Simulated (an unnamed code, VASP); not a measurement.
## Cross-check of CaCo2As2 between VASP and the unnamed code

Wanted: the spread between two codes on one cell, functional and k mesh.

Program: the unnamed code. Level of theory: plane waves, with VASP 6.6.1 beside it; relaxation of cell and atoms at r2SCAN and relaxation of cell and atoms at r2SCAN with rVV10. Results are calculated unless marked as measured.

**1. The starting structure**

It takes space group I4/mmm (No. 139, tetragonal). Conventional cell: a = 4.009 Å, b = 4.009 Å, c = 10.094 Å, α = 90.00°, β = 90.00°, γ = 90.00°. Nearest to Ca lie 10 As at 3.15 to 3.67 Å and 8 Co at 3.22 Å. Nearest to Co lie 4 As at 2.31 Å and 4 Co at 2.83 Å and 4 Ca at 3.22 Å. Nearest to As lie 4 Co at 2.31 Å and 5 As at 2.76 to 3.64 Å and 5 Ca at 3.15 to 3.67 Å. Farther neighbours are not listed.

As a file:

```xyz
5
Lattice="-2.0044 2.0044 5.0470 2.0044 -2.0044 5.0470 2.0044 2.0044 -5.0470" Properties=species:S:1:pos:R:3 pbc="T T T"
Ca    0.0000    0.0000    0.0000
Co    0.0000    2.0044    2.5235
Co    2.0044    0.0000    2.5235
As    0.0000    0.0000    3.6690
As    0.0000    0.0000    6.4250
```

**2. VASP: relaxation of cell and atoms, r2SCAN**

The relaxed volume is the usual yardstick between codes: its relative difference is about their pressure difference at one cell divided by the bulk modulus.

Lines of VASP's logs that name or quote its potential files are left out.

Contents of INCAR:

```
SYSTEM = CaCo2As2
PREC = Accurate
ENCUT = 520
EDIFF = 1E-06
NELM = 100
ISMEAR = -1
SIGMA = 0.05
LREAL = .FALSE.
ALGO = Normal
METAGGA = R2SCAN
LASPH = .TRUE.
NBANDS = 28
ISPIN = 2
MAGMOM = 0.01 0.58 0.58 0.01 0.01
LMAXMIX = 4
LORBIT = 11
LWAVE = .FALSE.
LCHARG = .FALSE.
KPAR = 8
IBRION = 2
NSW = 60
ISIF = 3
EDIFFG = -0.01
```

Contents of POSCAR:

```
CaCo2As2
1.0
   -2.0043614094      2.0043614094      5.0470084001
    2.0043614094     -2.0043614094      5.0470084001
    2.0043614094      2.0043614094     -5.0470084001
Ca Co As
1 2 2
Direct
    0.0000000000      0.0000000000      0.0000000000
    0.7500000000      0.2500000000      0.5000000000
    0.2500000000      0.7500000000      0.5000000000
    0.3634838400      0.3634838400      0.0000000000
    0.6365161600      0.6365161600      0.0000000000
```

Contents of KPOINTS:

```
Automatic mesh
0
Gamma
8 8 8
0 0 0
```

The projector-augmented-wave data sets are Ca_sv, Co and As (PBE family, release 64).

Launch:

```bash
$ mpirun -np 8 vasp_std
```

Numbers of over 12 decimals in the logs are rounded to 6 here.

What it wrote:

```text
[banner, memory and clock lines left out]
running    8 mpi-ranks, on    1 nodes
 distrk:  each k-point on    1 cores,    8 groups
 distr:  one band on    1 cores,    1 groups

 POSCAR found type information on POSCAR CaCoAs
 POSCAR found :  3 types and       5 ions
|                                                                             |
|           W    W    AA    RRRRR   N    N  II  N    N   GGGG   !!!           |
|           W    W   A  A   R    R  NN   N  II  NN   N  G    G  !!!           |
|           W    W  A    A  R    R  N N  N  II  N N  N  G       !!!           |
|           W WW W  AAAAAA  RRRRR   N  N N  II  N  N N  G  GGG   !            |
|           WW  WW  A    A  R   R   N   NN  II  N   NN  G    G                |
|           W    W  A    A  R    R  N    N  II  N    N   GGGG   !!!           |
|                                                                             |
|     For optimal performance we recommend to set                             |
|       NCORE = 2 up to number-of-cores-per-socket                            |
|     NCORE specifies how many cores store one orbital (NPAR=cpu/NCORE).      |
|     This setting can greatly improve the performance of VASP for DFT.       |
|     The default, NCORE=1 might be grossly inefficient on modern             |
|     multi-core architectures or massively parallel machines. Do your        |
|     Unfortunately you need to use the default for GW and RPA                |
|     calculations (for HF NCORE is supported but not extensively tested      |
|     yet).                                                                   |
|                                                                             |

|                                                                             |
|               ----> ADVICE to this user running VASP <----                  |
|                                                                             |
|     You enforced a specific xc type in the INCAR file but a different       |
|     [... a line on the potential file left out ...]
|     I HOPE YOU KNOW WHAT YOU ARE DOING!                                     |
|                                                                             |

 LDA part: xc-table for (None), standard interpolation
 POSCAR, INCAR and KPOINTS ok, starting setup
 FFT: planning ... GRIDC
 FFT: planning ... GRID_SOFT
 FFT: planning ... GRID
 WAVECAR not read
 entering main loop
       N       E                     dE             d eps       ncg     rms          rms(c)
DAV:   1     0.253046821904E+03    0.25305E+03   -0.17325E+04  6608   0.146E+03
DAV:   2    -0.544820456843E+02   -0.30753E+03   -0.29678E+03  6664   0.351E+02
DAV:   3    -0.736967958170E+02   -0.19215E+02   -0.18595E+02  7924   0.101E+02
DAV:   4    -0.747954459347E+02   -0.10987E+01   -0.10811E+01 12024   0.192E+01
DAV:   5    -0.748122465407E+02   -0.16801E-01   -0.16763E-01  8580   0.208E+00    0.190E+01
DAV:   6    -0.805587132150E+02   -0.57465E+01   -0.10855E+02  8748   0.128E+02    0.341E+01
DAV:   7    -0.657172463779E+02    0.14841E+02   -0.31931E+01  8196   0.847E+01    0.636E+00
DAV:   8    -0.659362751880E+02   -0.21903E+00   -0.63097E+00 10124   0.197E+01    0.361E+00
DAV:   9    -0.659885061181E+02   -0.52231E-01   -0.58631E-01  9888   0.778E+00    0.135E+00
DAV:  10    -0.659984250897E+02   -0.99190E-02   -0.95676E-02  9712   0.341E+00    0.476E-01
DAV:  11    -0.659995440283E+02   -0.11189E-02   -0.10534E-02  9524   0.910E-01    0.180E-01
DAV:  12    -0.659999573578E+02   -0.41333E-03   -0.10874E-03  9912   0.281E-01    0.849E-02
   1 F= -.66000075E+02 E0= -.65991688E+02  d E =-.660001E+02  mag=     1.6575
 curvature:   0.00 expect dE= 0.000E+00 dE for cont linesearch  0.000E+00
 trial: gam= 0.00000 g(F)=  0.166E-04 g(S)=  0.221E-03 ort = 0.000E+00 (trialstep = 0.100E+01)
 search vector abs. value=  0.237E-03
 bond charge predicted
       N       E                     dE             d eps       ncg     rms          rms(c)
DAV:   1    -0.660027496510E+02   -0.26755E-02   -0.42531E-02  7120   0.237E+00    0.427E-01
DAV:   2    -0.660061541125E+02   -0.34045E-02   -0.45454E-02  8616   0.292E+00    0.615E-01
DAV:   3    -0.660001348451E+02    0.60193E-02   -0.18146E-02  8540   0.190E+00    0.905E-02
DAV:   4    -0.660001213852E+02    0.13460E-04   -0.11216E-03  9260   0.198E-01    0.638E-02
   2 F= -.66000072E+02 E0= -.65991697E+02  d E =0.278601E-05  mag=     1.6618
 trial-energy change:    0.000003  1 .order   -0.000012   -0.000237    0.000213
 step:   0.4773(harm=  0.5270)  dis= 0.00030  next Energy=   -66.000130 (dE=-0.550E-04)
 bond charge predicted
       N       E                     dE             d eps       ncg     rms          rms(c)
DAV:   1    -0.660008572949E+02   -0.78428E-03   -0.11624E-02  7088   0.124E+00    0.224E-01
DAV:   2    -0.660017918583E+02   -0.93456E-03   -0.12453E-02  8596   0.153E+00    0.322E-01
DAV:   3    -0.660001347149E+02    0.16571E-02   -0.49571E-03  8488   0.101E+00    0.470E-02
DAV:   4    -0.660001336767E+02    0.10382E-05   -0.31613E-04  9240   0.106E-01    0.346E-02
DAV:   5    -0.660001255049E+02    0.81718E-05   -0.28634E-05 10468   0.607E-02    0.145E-02
DAV:   6    -0.660001258041E+02   -0.29911E-06   -0.38043E-06  7744   0.195E-02
   3 F= -.66000126E+02 E0= -.65991746E+02  d E =-.507726E-04  mag=     1.6597
 curvature:  -0.26 expect dE=-0.463E-05 dE for cont linesearch -0.404E-05
 trial: gam= 0.00000 g(F)=  0.342E-06 g(S)=  0.174E-04 ort =-0.607E-04 (trialstep = 0.895E+00)
 search vector abs. value=  0.178E-04
 reached required accuracy - stopping structural energy minimisation
```

Hardware: 8 MPI ranks of Intel Xeon Platinum 8375C at 2.90GHz (Ice Lake), shared host.

From OUTCAR (step 2):

```text
ion  position               nearest neighbor table
   1  0.000  0.000  0.000-
   2  0.750  0.250  0.500-   4 2.31   5 2.31   4 2.31   5 2.31   3 2.83   3 2.83   3 2.83   3 2.83

  LATTYP: Found a body centered tetragonal cell.
 ALAT       =     4.0087228188
 C/A-ratio  =     2.5180131569

 Subroutine GETGRP returns: Found 16 space group operations
 (whereof 16 operations were pure point group operations)

The static configuration has the point symmetry D_4h.

 Found     59 irreducible k-points:

   k-points           NKPTS =     59   k-points in BZ     NKDIM =     59   number of bands    NBANDS=     28

   dimension x,y,z NGX =    48 NGY =   48 NGZ =   48
   dimension x,y,z NGXF=    96 NGYF=   96 NGZF=   96

   ENCUT  =  520.0 eV  38.22 Ry    6.18 a.u.  10.76 10.76 10.76*2*pi/ulx,y,z

   NELECT =      38.0000    total number of electrons

 k-points in reciprocal lattice and weights: Automatic mesh
   0.00000000  0.00000000  0.00000000       0.002
   0.12500000  0.00000000 -0.00000000       0.016
   0.25000000  0.00000000 -0.00000000       0.016
   0.37500000  0.00000000 -0.00000000       0.016
   0.50000000  0.00000000 -0.00000000       0.008
   0.12500000  0.12500000 -0.00000000       0.016
   0.25000000  0.12500000 -0.00000000       0.031
   0.37500000  0.12500000 -0.00000000       0.031
   0.50000000  0.12500000 -0.00000000       0.031
[...]
-0.37500000 -0.37500000  0.37500000       0.004
   0.50000000  0.50000000  0.50000000       0.002

 average (electrostatic) potential at core
       1 -46.5266       2 -85.9239       3 -85.9239       4 -52.2847       5 -52.2847

 E-fermi :   7.1982

 spin component 1
 k-point     1 :       0.0000    0.0000    0.0000
  band No.  band energies     occupation
    ...
     15       5.5599      1.00000
     16       5.7498      1.00000
     17       5.8389      1.00000
     18       6.0255      1.00000
     19       6.0255      1.00000
     20       8.0992      0.00000
     21       8.4630      0.00000
     22       8.4630      0.00000
     23      10.4679      0.00000
     24      10.8664      0.00000
    ...

 k-point     2 :       0.1250    0.0000   -0.0000
  band No.  band energies     occupation
    ...
     15       5.5621      1.00000
     16       5.5809      1.00000
     17       5.7574      1.00000
     18       5.8868      1.00000
     19       6.2845      1.00000
     20       7.4529      0.00610
     21       8.3047      0.00000
     22       9.0444      0.00000
     23      10.5903      0.00000
     24      11.1862      0.00000
    ...

 k-point     3 :       0.2500    0.0000   -0.0000
  band No.  band energies     occupation
    ...
     16       5.4859      1.00000
     17       5.5345      1.00000
     18       5.8224      1.00000
     19       6.7318      0.99991
     20       7.0681      0.93108
     21       8.0738      0.00000
     22       9.6560      0.00000
     23      10.2598      0.00000
     24      11.3919      0.00000
     25      11.9899      0.00000
    ...

 k-point     4 :       0.3750    0.0000   -0.0000
  band No.  band energies     occupation
    ...
     15       5.1003      1.00000
     16       5.2337      1.00000
     17       5.3993      1.00000
     18       5.8752      1.00000
     19       7.0469      0.95381
     20       7.2770      0.17162
     21       8.1677      0.00000
     22       9.3422      0.00000
     23      10.4377      0.00000
     24      10.5536      0.00000
    ...

 k-point     5 :       0.5000    0.0000   -0.0000
  band No.  band energies     occupation
    ...
     15       5.0262      1.00000
     16       5.0673      1.00000
     17       5.3647      1.00000
     18       5.8861      1.00000
     19       7.0992      0.87876
     20       7.8963      0.00000
     21       8.3864      0.00000
     22       8.4131      0.00000
     23      10.3136      0.00000
     24      10.6741      0.00000
    ...

 k-point     6 :       0.1250    0.1250   -0.0000
  band No.  band energies     occupation
    ...
     15       5.5311      1.00000
     16       5.5441      1.00000
     17       5.6961      1.00000
     18       5.9476      1.00000
     19       6.2161      1.00000
     20       7.4063      0.01536
     21       7.9213      0.00000
     22       9.7464      0.00000
     23      10.4135      0.00000
     24      11.1862      0.00000
    ...

  Total       -0.0284811     -0.0284811     -0.0135281      0.0000000      0.0000000     -0.0000000
  in kB       -0.5619505     -0.5619505     -0.2669179      0.0000000      0.0000000     -0.0000000
  external PRESSURE =      -0.4636063 kB  Pullay stress =       0.0000000 kB

  energy-cutoff  :      520.00
  volume of cell :       81.20
      direct lattice vectors                 reciprocal lattice vectors
    -2.005134139  2.005134139  5.049197216     0.000000000  0.249359876  0.099025643
     2.005134139 -2.005134139  5.049197216     0.249359876  0.000000000  0.099025643
     2.005134139  2.005134139 -5.049197216     0.249359876  0.249359876  0.000000000

 POSITION                                       TOTAL-FORCE (eV/Angst)
 -----------------------------------------------------------------------------------
      0.00000      0.00000      0.00000        -0.000000     -0.000000      0.000000
      0.00000      2.00513      2.52460        -0.000000     -0.000000      0.000000
      2.00513      0.00000      2.52460        -0.000000     -0.000000      0.000000
      0.00000      0.00000      3.67091         0.000000      0.000000     -0.001882
      0.00000      0.00000      6.42749         0.000000      0.000000      0.001882
 -----------------------------------------------------------------------------------
    total drift:                                0.000000     -0.000000      0.000000

  FREE ENERGIE OF THE ION-ELECTRON SYSTEM (eV)
  ---------------------------------------------------
  free  energy   TOTEN  =       -66.0001258041 eV

  energy  without entropy=      -65.9833652611  energy(sigma->0) =      -65.99174553

 reached required accuracy - stopping structural energy minimisation

 total charge
# of ion       s       p       d       tot
------------------------------------------
    1        2.026   5.853   0.268   8.147
    2        0.431   0.522   7.489   8.442
    3        0.431   0.522   7.489   8.442
    4        1.203   1.593   0.102   2.898
    5        1.203   1.593   0.102   2.898
--------------------------------------------------
tot          5.296  10.082  15.449  30.827

 magnetization (x)
# of ion       s       p       d       tot
------------------------------------------
    1       -0.001   0.000   0.005   0.004
    2        0.012  -0.002   0.847   0.857
    3        0.012  -0.002   0.847   0.857
    4        0.006   0.004  -0.007   0.002
    5        0.006   0.004  -0.007   0.002
--------------------------------------------------
tot          0.035   0.003   1.684   1.723

[... 6 further parts left out ...]
```

CONTCAR:

```
CaCo2As2
   1.00000000000000
    -2.0051341391403503    2.0051341391403503    5.0491972163003567
     2.0051341391403503   -2.0051341391403503    5.0491972163003567
     2.0051341391403503    2.0051341391403503   -5.0491972163003567
  Ca              Co              As
     1     2     2
Direct
     0.0000000000000000    0.0000000000000000    0.0000000000000000
     0.7500000000000000    0.2500000000000000    0.5000000000000000
     0.2500000000000000    0.7500000000000000    0.5000000000000000
     0.3635137895881430    0.3635137895881430    0.0000000000000000
     0.6364862104118570    0.6364862104118570    0.0000000000000000
```

The magnetic state follows from one typed start and may not be the lowest. The run keeps the 16 symmetry operations of its start, so it cannot find a distortion of lower symmetry.

[end of part 1 of 2]

[Lines on the potential files, build, host, timing and source positions are cut from VASP's logs without a mark.]

[Logs are printed without paths, hosts, clocks, repeated set-up lines and the standing remarks that a program may print on its own settings, such as how far it seeks lower states.]

[Hosts, paths, dates, database ids (printed as entryN), source tags and the programs' standing remarks are cut or masked in the printed files.]
